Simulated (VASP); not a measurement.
# V3As (Pm-3n) in VASP: a series of runs, part 2 of 2

VASP 6.6.1. The steps go on from the part before.

## (3) Relaxation of cell and atoms, PBE

This run uses another cell than the first one, of 13.07 Å³/atom, 0.988 times its volume.

INCAR reads:

```
SYSTEM = V3As
PREC = Accurate ; ENCUT = 600
EDIFF = 1E-6 ; ISMEAR = 0
SIGMA = 0.1 ; LREAL = .False.
LASPH = .True. ; NELM = 100
ALGO = Fast ; ISIF = 3
LWAVE = .False. ; LCHARG = .False.
GGA = PE ; IBRION = 2
NSW = 100 ; EDIFFG = -0.01
```

KPOINTS reads:

```
regular mesh
0
Gamma
  8 8 8
  0 0 0
```

POSCAR reads:

```
V3As
1.0
    4.7108554800      0.0000000000      0.0000000000
    0.0000000000      4.7108554800      0.0000000000
    0.0000000000      0.0000000000      4.7108554800
V As
6 2
Direct
    0.5000000000      0.2500000000      0.0000000000
    0.5000000000      0.7500000000      0.0000000000
    0.2500000000      0.0000000000      0.5000000000
    0.7500000000      0.0000000000      0.5000000000
    0.0000000000      0.5000000000      0.2500000000
    0.0000000000      0.5000000000      0.7500000000
    0.5000000000      0.5000000000      0.5000000000
    0.0000000000      0.0000000000      0.0000000000
```

Potentials or basis: VASP PAW PBE potentials, release 64 (V_sv, As).

Command:

```
$ cat potpaw_PBE.64/V_sv/POTCAR potpaw_PBE.64/As/POTCAR > POTCAR
$ mpirun -np 1 vasp_std > vasp.out
```

Run time: 5.8 min. Hardware: 1 thread of Intel Xeon 6975P-C (Granite Rapids), shared host; peak memory 0.37 GiB.

The run converged. Its results:

```yaml
Free_energy: -66.9092 eV
Relaxed_volume: 13.26 Å³/atom
Relaxed_cell: a = 4.733 Å, b = 4.733 Å, c = 4.733 Å, α = 90.00°, β = 90.00°, γ = 90.00°
Space_group_after_relaxing_to_0.05_Å: Pm-3n (No. 223)
Energy_gained_by_relaxing: 1.6 meV/atom
Ionic_steps: 3
Pressure_after_relaxing: 0.0 GPa
Band_gap_on_the_k_mesh: none (metal or under the smearing width)
```

The path:
| step | energy change (eV) | largest force (eV/Å) | pressure (GPa) | volume (Å³) |
| --- | --- | --- | --- | --- |
| 1 | 0.0000 | 0.0000 | 2.80 | 104.54 |
| 2 | 0.0088 | 0.0000 | -3.51 | 108.03 |
| 3 | -0.0130 | 0.0000 | -0.05 | 106.06 |

Final structure:
```
V As
1.0
     4.73349    0.00000    0.00000
     0.00000    4.73349    0.00000
     0.00000    0.00000    4.73349
V As
6 2
Direct
  0.50000 0.25000 0.00000
  0.50000 0.75000 0.00000
  0.25000 0.00000 0.50000
  0.75000 0.00000 0.50000
  0.00000 0.50000 0.25000
  0.00000 0.50000 0.75000
  0.50000 0.50000 0.50000
  0.00000 0.00000 0.00000
```

Levels at points of the mesh, in eV from the Fermi level:
| k point | band 41 | band 42 | band 43 | band 44 | band 45 | band 46 | band 47 | band 48 |
| --- | --- | --- | --- | --- | --- | --- | --- | --- |
| (0.00, 0.00, 0.00) | -0.79 | -0.79 | -0.21 | -0.21 | 1.06 | 1.76 | 1.76 | 1.76 |
| (0.50, 0.00, 0.00) | -0.90 | -0.90 | -0.70 | -0.70 | 1.01 | 1.01 | 1.64 | 1.64 |
| (0.50, 0.50, 0.00) | -0.25 | 0.19 | 0.19 | 0.23 | 0.23 | 0.31 | 0.48 | 0.58 |
| (0.50, 0.50, 0.50) | -0.20 | -0.20 | -0.20 | -0.20 | -0.17 | -0.17 | -0.17 | -0.17 |

## (4) Single point, PBE

This run uses another cell than the first one, of 13.07 Å³/atom, 0.988 times its volume.

INCAR reads:

```
PREC = Accurate
ENCUT = 520
EDIFF = 1E-6
ISMEAR = 0
SIGMA = 0.1
LREAL = False
LASPH = True
NELM = 100
ALGO = Normal
ISIF = 2
LWAVE = False
LCHARG = False
GGA = PE
NBANDS = 54
```

KPOINTS reads:

```
regular mesh
0
Gamma
  4 4 4
```

POSCAR is that of step 3.

Potentials or basis: VASP PAW PBE potentials, release 64 (V_sv, As).

Command:

```
$ cat potpaw_PBE.64/V_sv/POTCAR potpaw_PBE.64/As/POTCAR > POTCAR
$ mpirun -np 1 vasp_std > vasp.out
```

OUTCAR:

```text
PREC = Accurate
   ENCUT = 520
   EDIFF = 1E-6
   ISMEAR = 0
   LREAL = False
   LASPH = True
   NELM = 100
   ISIF = 2
   GGA = PE

 ion  position               nearest neighbor table
   1  0.500  0.250  0.000-   2 2.36   2 2.36   8 2.63   7 2.63   7 2.63   8 2.63   4 2.88   3 2.88
                             4 2.88   5 2.88   6 2.88   5 2.88   6 2.88   3 2.88
   2  0.500  0.750  0.000-   1 2.36   1 2.36   8 2.63   7 2.63   7 2.63   8 2.63   4 2.88   3 2.88
[... 781 lines left out ...]
  Total        1.8240349      1.8240349      1.8240349      0.0000000     -0.0000000     -0.0000000
  in kB       27.9540278     27.9540278     27.9540278      0.0000000     -0.0000000     -0.0000000
  external PRESSURE =      27.9540278 kB  Pullay stress =       0.0000000 kB

 VOLUME and BASIS-vectors are now :
 -----------------------------------------------------------------------------
  energy-cutoff  :      520.00
  volume of cell :      104.54
      direct lattice vectors                 reciprocal lattice vectors
     4.710855480  0.000000000  0.000000000     0.212275669  0.000000000  0.000000000
     0.000000000  4.710855480  0.000000000     0.000000000  0.212275669  0.000000000
     0.000000000  0.000000000  4.710855480     0.000000000  0.000000000  0.212275669

 POSITION                                       TOTAL-FORCE (eV/Angst)
 -----------------------------------------------------------------------------------
      2.35543      1.17771      0.00000        -0.000000     -0.000000     -0.000000
      2.35543      3.53314      0.00000         0.000000      0.000000     -0.000000
      1.17771      0.00000      2.35543        -0.000000     -0.000000      0.000000
      3.53314      0.00000      2.35543         0.000000      0.000000      0.000000
      0.00000      2.35543      1.17771         0.000000     -0.000000      0.000000
      0.00000      2.35543      3.53314        -0.000000      0.000000     -0.000000
      2.35543      2.35543      2.35543        -0.000000     -0.000000     -0.000000
      0.00000      0.00000      0.00000        -0.000000     -0.000000     -0.000000
 -----------------------------------------------------------------------------------
    total drift:                                0.000000      0.000000     -0.000000

  FREE ENERGIE OF THE ION-ELECTRON SYSTEM (eV)
  ---------------------------------------------------
  free  energy   TOTEN  =       -66.9046321615 eV

  energy  without entropy=      -66.8988757134  energy(sigma->0) =      -66.90175394
```

OSZICAR:

```text
N       E                     dE             d eps       ncg     rms          rms(c)
DAV:   1     0.139961542586E+04    0.13996E+04   -0.51155E+04  1080   0.185E+03
DAV:   2     0.176025793228E+02   -0.13820E+04   -0.13564E+04  1080   0.624E+02
DAV:   3    -0.716071947200E+02   -0.89210E+02   -0.87359E+02  1422   0.167E+02
DAV:   4    -0.740573772807E+02   -0.24502E+01   -0.24190E+01  1352   0.266E+01
DAV:   5    -0.741013346910E+02   -0.43957E-01   -0.43767E-01  1330   0.359E+00    0.487E+01
DAV:   6    -0.672661855951E+02    0.68351E+01   -0.49308E+01  1224   0.418E+01    0.750E+00
DAV:   7    -0.669777607871E+02    0.28842E+00   -0.19862E+00  1296   0.785E+00    0.575E+00
DAV:   8    -0.669106766696E+02    0.67084E-01   -0.40586E-01  1242   0.212E+00    0.731E-01
DAV:   9    -0.669049178053E+02    0.57589E-02   -0.31867E-02  1344   0.712E-01    0.427E-01
DAV:  10    -0.669046554396E+02    0.26237E-03   -0.29790E-03  1384   0.379E-01    0.757E-02
DAV:  11    -0.669046469553E+02    0.84843E-05   -0.22844E-04  1296   0.635E-02    0.401E-02
DAV:  12    -0.669046313476E+02    0.15608E-04   -0.31625E-05  1050   0.246E-02    0.160E-03
DAV:  13    -0.669046321615E+02   -0.81388E-06   -0.12720E-06   890   0.656E-03
   1 F= -.66904632E+02 E0= -.66901754E+02  d E =-.575645E-02
```

stdout:

```text
POSCAR found type information on POSCAR V As
 POSCAR found :  2 types and       8 ions
 scaLAPACK will be used
 LDA part: xc-table for (Slater+PW92), standard interpolation
 POSCAR, INCAR and KPOINTS ok, starting setup
 FFT: planning ... GRIDC
 FFT: planning ... GRID_SOFT
 FFT: planning ... GRID
 WAVECAR not read
 entering main loop
```

It took 23 s on 1 thread of Intel Xeon 6975P-C (Granite Rapids), shared host; peak memory 0.21 GiB.

What came out:

```yaml
Free_energy: -66.9046 eV
Pressure: 2.8 GPa
Band_gap_on_the_k_mesh: none (metal or under the smearing width)
```

## (5) The runs side by side

```csv
task,cell,k mesh,cutoff (eV),gap on the mesh (eV),pressure (GPa)
single point,"Pm-3n, 13.23 Å³/atom",8 × 8 × 8,520,none,0.4
relaxation of cell and atoms,relaxed,8 × 8 × 8,600,none,0.0
single point,"Pm-3n, 13.07 Å³/atom",4 × 4 × 4,520,none,2.8
```

Alike in all rows: level PBE; potentials or basis VASP PAW PBE potentials, release 64 (V_sv, As); no spin polarisation; smearing gaussian 0.1 eV.

Absolute energies hang on the potentials; compare differences alone.
